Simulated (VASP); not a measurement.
# SmCu (Pm-3m) in VASP: further runs

The runs below take SmCu through single point, with PBE.

All numbers are computed with VASP 6.6.1; they aren't measurements. Logs are shortened: lines on timing, memory, paths and dates and some standing lists are left out, and cuts for length are marked.

### Step 1. The crystal as given

The structure is cubic, space group Pm-3m (No. 221). Conventional cell: a = 3.522 Å, b = 3.522 Å, c = 3.522 Å, α = 90.00°, β = 90.00°, γ = 90.00°. Sm (site symmetry m-3m) is surrounded by 8 Cu at 3.05 Å. Around Cu (site symmetry m-3m) lie 8 Sm at 3.05 Å.

The cell comes from a database or a generator and needn't be the stable form of this composition.

### Step 2. Single point, PBE, collinear spin, ferromagnetic start

INCAR

```
SYSTEM = SmCu
PREC     = Accurate       ! precision mode
ENCUT    = 460            ! plane-wave cutoff, eV
EDIFF    = 1E-5           ! SCF threshold, eV
ISMEAR   = 1              ! smearing method
SIGMA    = 0.15           ! smearing width, eV
LREAL    = .FALSE.        ! projectors in reciprocal space
LASPH    = .TRUE.         ! aspherical terms in the spheres
NELM     = 100            ! most SCF steps
ALGO     = Normal         ! electronic algorithm
ISIF     = 2              ! what is computed and relaxed
LWAVE    = .FALSE.        ! write WAVECAR
LCHARG   = .FALSE.        ! write CHGCAR
ISPIN    = 2              ! spin polarisation
MAGMOM   = 5 0.6          ! initial moments
LORBIT   = 11             ! projections on sites
LMAXMIX  = 6              ! l up to which the mixer works
GGA      = PE             ! functional
ADDGRID  = .FALSE.
```

KPOINTS

```
Automatic mesh
0
G
  14 14 14
  0 0 0
```

POSCAR

```
SmCu
1.0
    3.5215754400      0.0000000000      0.0000000000
    0.0000000000      3.5215754400      0.0000000000
    0.0000000000      0.0000000000      3.5215754400
Sm Cu
1 1
Direct
    0.5000000000      0.5000000000      0.5000000000
    0.0000000000      0.0000000000      0.0000000000
```

Potentials or basis: VASP PAW PBE potentials, release 64 (Sm_3, Cu_pv), 4f in core.

Command:

```bash
$ cat potpaw_PBE.64/Sm_3/POTCAR potpaw_PBE.64/Cu_pv/POTCAR > POTCAR
$ mpirun -np 1 vasp_std > vasp.out
```

OUTCAR:

```text
SYSTEM = SmCu
   PREC = Accurate
   ENCUT = 460
   EDIFF = 1E-5
   ISMEAR = 1
   LREAL = .FALSE.
   LASPH = .TRUE.
   NELM = 100
   ISIF = 2
   ISPIN = 2
   LORBIT = 11
   GGA = PE

 Found    120 irreducible k-points:

 Following reciprocal coordinates:
            Coordinates               Weight
  0.000000  0.000000  0.000000      1.000000
  0.071429  0.000000  0.000000      6.000000
  0.142857  0.000000  0.000000      6.000000
  0.214286  0.000000  0.000000      6.000000
  0.285714  0.000000  0.000000      6.000000
  0.357143  0.000000  0.000000      6.000000
   k-points           NKPTS =    120   k-points in BZ     NKDIM =    120   number of bands    NBANDS=     21
   number of dos      NEDOS =    301   number of ions     NIONS =      2
   total plane-waves  NPLWV =  21952
   dimension x,y,z NGX =    28 NGY =   28 NGZ =   28
   dimension x,y,z NGXF=    56 NGYF=   56 NGZF=   56
   ions per type =               1   1
   NGX,Y,Z   is equivalent  to a cutoff of  13.22, 13.22, 13.22 a.u.
   NGXF,Y,Z  is equivalent  to a cutoff of  26.44, 26.44, 26.44 a.u.
 SYSTEM =  SmCu
   PREC   = accura    normal or accurate (medium, high low for compatibility)
   ISTART =      0    job   : 0-new  1-cont  2-samecut
   ICHARG =      2    charge: 1-file 2-atom 10-const
   ISPIN  =      2    spin polarized calculation?
   LNONCOLLINEAR =      F non collinear calculations
   LSORBIT =      F    spin-orbit coupling
   LASPH  =      T    aspherical Exc in radial PAW
   ENCUT  =  460.0 eV  33.81 Ry    5.81 a.u.   6.16  6.16  6.16*2*pi/ulx,y,z
   NELM   =    100;   NELMIN=  2; NELMDL= -5     # of ELM steps
   EDIFF  = 0.1E-04   stopping-criterion for ELM
   LREAL  =      F    real-space projection
   EDIFFG = 0.1E-03   stopping-criterion for IOM
   NSW    =      0    number of steps for IOM
   IBRION =     -1    ionic relax: 0-MD 1-quasi-New 2-CG
   NFREE  =      0    steps in history (QN), initial steepest desc. (CG)
   ISIF   =      2    stress and relaxation
   ISYM   =      2    0-nonsym 1-usesym 2-fastsym
   POTIM  = 0.5000    time-step for ionic-motion
   TEBEG  =    0.0;   TEEND  =   0.0 temperature during run
   PSTRESS=    0.0 pullay stress
   NELECT =      28.0000    total number of electrons
   NUPDOWN=      -1.0000    fix difference up-down
   EMIN   =  10.00;   EMAX   =-10.00  energy-range for DOS
   EFERMI =   0.00;   METHOD = LEGACY
   ISMEAR =     1;   SIGMA  =   0.15  broadening in eV -4-tet -1-fermi 0-gaus
   EFERMI_NEDOS =   21; number of points for ismear=-14 and -15
   IALGO  =     38    algorithm
   IMIX   =      4    mixing-type and parameters
     AMIX     =   0.40;   BMIX     =  1.00
     AMIX_MAG =   1.60;   BMIX_MAG =  1.00
  volume/ion in A,a.u.               =      21.84       147.36
  Fermi-wavevector in a.u.,A,eV,Ry     =   1.411640  2.667612 27.112690  1.992726
  Thomas-Fermi vector in A             =   2.533470
   LORBIT       =     11    0 simple, 1 ext, 2 COOP (PROOUT), +10 PAW based schemes
   GGA     = PE    functional components
   LHFCALC =     F    Hartree Fock is set to
   AEXX    =    0.0000 exact exchange contribution
   IVDW    =     0    specifies the selected vdW correction
   LEPSILON=     F    determine dielectric tensor
   LRPA    =     F    only Hartree local field effects (RPA)
 spin polarized calculation
 Methfessel and Paxton  Order N= 1 SIGMA  =   0.15
  energy-cutoff  :      460.00
  volume of cell :       43.67
 maximum number of plane-waves:       996
 NGX is ok and might be reduce to    28
   NGX = 13   NGY = 13   NGZ = 13

 number of electron      28.0000043 magnetization      -0.0143423

 number of electron      28.0000043 magnetization       0.0003814

 Free energy of the ion-electron system (eV)
  ---------------------------------------------------
  ext. energy  EPLUGINS =         0.00000000
  ---------------------------------------------------
  free energy    TOTEN  =        -8.76862884 eV

  energy without entropy =       -8.77162859  energy(sigma->0) =       -8.76962876

 E-fermi :   4.3706     XC(G=0): -10.8942

 val. band max:        4.3632796748   @ k =   0.2857   0.2857   0.2857
 cond. band min:       4.3870428831   @ k =   0.2857   0.1429   0.1429
 fundamental gap:      0.0237632082
 Fermi energy:         4.3705578879

 spin component 1

 k-point     1 :       0.0000    0.0000    0.0000
  band No.  band energies     occupation
      1     -65.7743      1.00000
      2     -65.7743      1.00000
      3     -65.7743      1.00000
      4     -36.7908      1.00000
      5     -15.9389      1.00000
      6     -15.9389      1.00000
[... 13 lines left out ...]
     20      10.5501      0.00000
     21      10.5501      0.00000

 k-point     2 :       0.0714    0.0000    0.0000
  band No.  band energies     occupation
      1     -65.7744      1.00000
      2     -65.7744      1.00000
      3     -65.7744      1.00000
      4     -36.7886      1.00000
      5     -15.9745      1.00000
      6     -15.9360      1.00000
[... 13 lines left out ...]
     20      11.0988      0.00000
     21      11.0988      0.00000

 k-point     3 :       0.1429    0.0000    0.0000
  band No.  band energies     occupation
      1     -65.7745      1.00000
      2     -65.7744      1.00000
      3     -65.7744      1.00000
      4     -36.7822      1.00000
      5     -16.0729      1.00000
      6     -15.9278      1.00000
[... 13 lines left out ...]
     20      12.0080      0.00000
     21      12.0080      0.00000

 k-point     4 :       0.2143    0.0000    0.0000
  band No.  band energies     occupation
      1     -65.7746      1.00000
      2     -65.7744      1.00000
      3     -65.7744      1.00000
      4     -36.7729      1.00000
      5     -16.2113      1.00000
      6     -15.9160      1.00000
[... 13 lines left out ...]
     20      12.9628      0.00000
     21      12.9628      0.00000

 k-point     5 :       0.2857    0.0000    0.0000
  band No.  band energies     occupation
      1     -65.7748      1.00000
      2     -65.7744      1.00000
      3     -65.7744      1.00000
      4     -36.7626      1.00000
      5     -16.3599      1.00000
      6     -15.9029      1.00000
[... 13 lines left out ...]
     20      13.9244      0.00000
     21      13.9244      0.00000

 k-point     6 :       0.3571    0.0000    0.0000
  band No.  band energies     occupation
      1     -65.7750      1.00000
      2     -65.7744      1.00000
      3     -65.7744      1.00000
      4     -36.7533      1.00000
      5     -16.4898      1.00000
      6     -15.8910      1.00000
[... 13 lines left out ...]
     20      13.4902      0.00000
     21      14.8928      0.00000

 [... further k-points ...]

 spin component 2

 k-point     1 :       0.0000    0.0000    0.0000
  band No.  band energies     occupation
      1     -65.7744      1.00000
      2     -65.7744      1.00000
      3     -65.7744      1.00000
      4     -36.7909      1.00000
      5     -15.9388      1.00000
      6     -15.9388      1.00000
[... 13 lines left out ...]
     20      10.5503      0.00000
     21      10.5503      0.00000

 k-point     2 :       0.0714    0.0000    0.0000
  band No.  band energies     occupation
      1     -65.7745      1.00000
      2     -65.7745      1.00000
      3     -65.7745      1.00000
      4     -36.7886      1.00000
      5     -15.9745      1.00000
      6     -15.9359      1.00000
[... 13 lines left out ...]
     20      11.0990      0.00000
     21      11.0990      0.00000

 k-point     3 :       0.1429    0.0000    0.0000
  band No.  band energies     occupation
      1     -65.7746      1.00000
      2     -65.7745      1.00000
      3     -65.7745      1.00000
      4     -36.7822      1.00000
      5     -16.0729      1.00000
      6     -15.9278      1.00000
[... 13 lines left out ...]
     20      12.0082      0.00000
     21      12.0082      0.00000

 k-point     4 :       0.2143    0.0000    0.0000
  band No.  band energies     occupation
      1     -65.7747      1.00000
      2     -65.7745      1.00000
      3     -65.7745      1.00000
      4     -36.7730      1.00000
      5     -16.2112      1.00000
      6     -15.9160      1.00000
[... 13 lines left out ...]
     20      12.9630      0.00000
     21      12.9630      0.00000

 k-point     5 :       0.2857    0.0000    0.0000
  band No.  band energies     occupation
      1     -65.7749      1.00000
      2     -65.7745      1.00000
      3     -65.7745      1.00000
      4     -36.7627      1.00000
      5     -16.3598      1.00000
      6     -15.9028      1.00000
[... 13 lines left out ...]
     20      13.9246      0.00000
     21      13.9247      0.00000

 k-point     6 :       0.3571    0.0000    0.0000
  band No.  band energies     occupation
      1     -65.7750      1.00000
      2     -65.7745      1.00000
      3     -65.7745      1.00000
      4     -36.7533      1.00000
      5     -16.4897      1.00000
      6     -15.8909      1.00000
[... 13 lines left out ...]
     20      13.4906      0.00000
     21      14.8931      0.00000

 [... further k-points ...]
[... 5 lines left out ...]
  --------------------------------------------------------------------------------------
  -------------------------------------------------------------------------------------
  Total        0.3680571      0.3680571      0.3680571      0.0000000      0.0000000     -0.0000000
  in kB       13.5025180     13.5025180     13.5025180      0.0000000      0.0000000     -0.0000000
  external PRESSURE =      13.5025180 kB  Pullay stress =       0.0000000 kB

 VOLUME and BASIS-vectors are now :
 -----------------------------------------------------------------------------
  energy-cutoff  :      460.00
  volume of cell :       43.67
      direct lattice vectors                 reciprocal lattice vectors
     3.521575440  0.000000000  0.000000000     0.283963816  0.000000000  0.000000000
     0.000000000  3.521575440  0.000000000     0.000000000  0.283963816  0.000000000
     0.000000000  0.000000000  3.521575440     0.000000000  0.000000000  0.283963816

 POSITION                                       TOTAL-FORCE (eV/Angst)
 -----------------------------------------------------------------------------------
      1.76079      1.76079      1.76079         0.000000      0.000000      0.000000
      0.00000      0.00000      0.00000         0.000000      0.000000      0.000000
 -----------------------------------------------------------------------------------
    total drift:                               -0.000000      0.000000     -0.000000

  FREE ENERGIE OF THE ION-ELECTRON SYSTEM (eV)
  ---------------------------------------------------
  free  energy   TOTEN  =        -8.7686288403 eV

  energy  without entropy=       -8.7716285910  energy(sigma->0) =       -8.76962876

 total charge

# of ion       s       p       d       tot
------------------------------------------
    1        2.207   5.919   0.934   9.061
    2        0.368   6.134   8.831  15.333
--------------------------------------------------
tot          2.575  12.053   9.765  24.394

 magnetization (x)

# of ion       s       p       d       tot
------------------------------------------
    1        0.000   0.000   0.000   0.000
    2       -0.000   0.000  -0.000  -0.000
--------------------------------------------------
tot          0.000   0.000   0.000   0.000
```

It took 1.8 min on 1 thread of Intel Xeon 6975P-C (Granite Rapids), shared host; peak memory 0.27 GiB.

The run converged, but some of its settings lie outside the range that counts as converged, so its numbers aren't taken as properties of the crystal.

Results:

| Quantity | Value |
| --- | --- |
| Free energy | -8.7686 eV |
| Pressure | 1.4 GPa |
| Band gap on the k mesh | none (metal or under the smearing width) |
| Net moment | 0.00 μB per cell |
| Valence electrons inside the program's atomic spheres | Sm 9.06; Cu 15.33 |

Caveat: the cutoff is under 1.25 times the usual one of these potentials, so pressure, stress and relaxed cells hold a basis-set (Pulay) error; the magnetic or orbital state may not be the lowest; spin-orbit coupling is left out, which moves the levels of the heavy elements; the 4f electrons are frozen in the core as for a trivalent ion, so they carry no moment and show no levels.

[end of part 1 of 2]
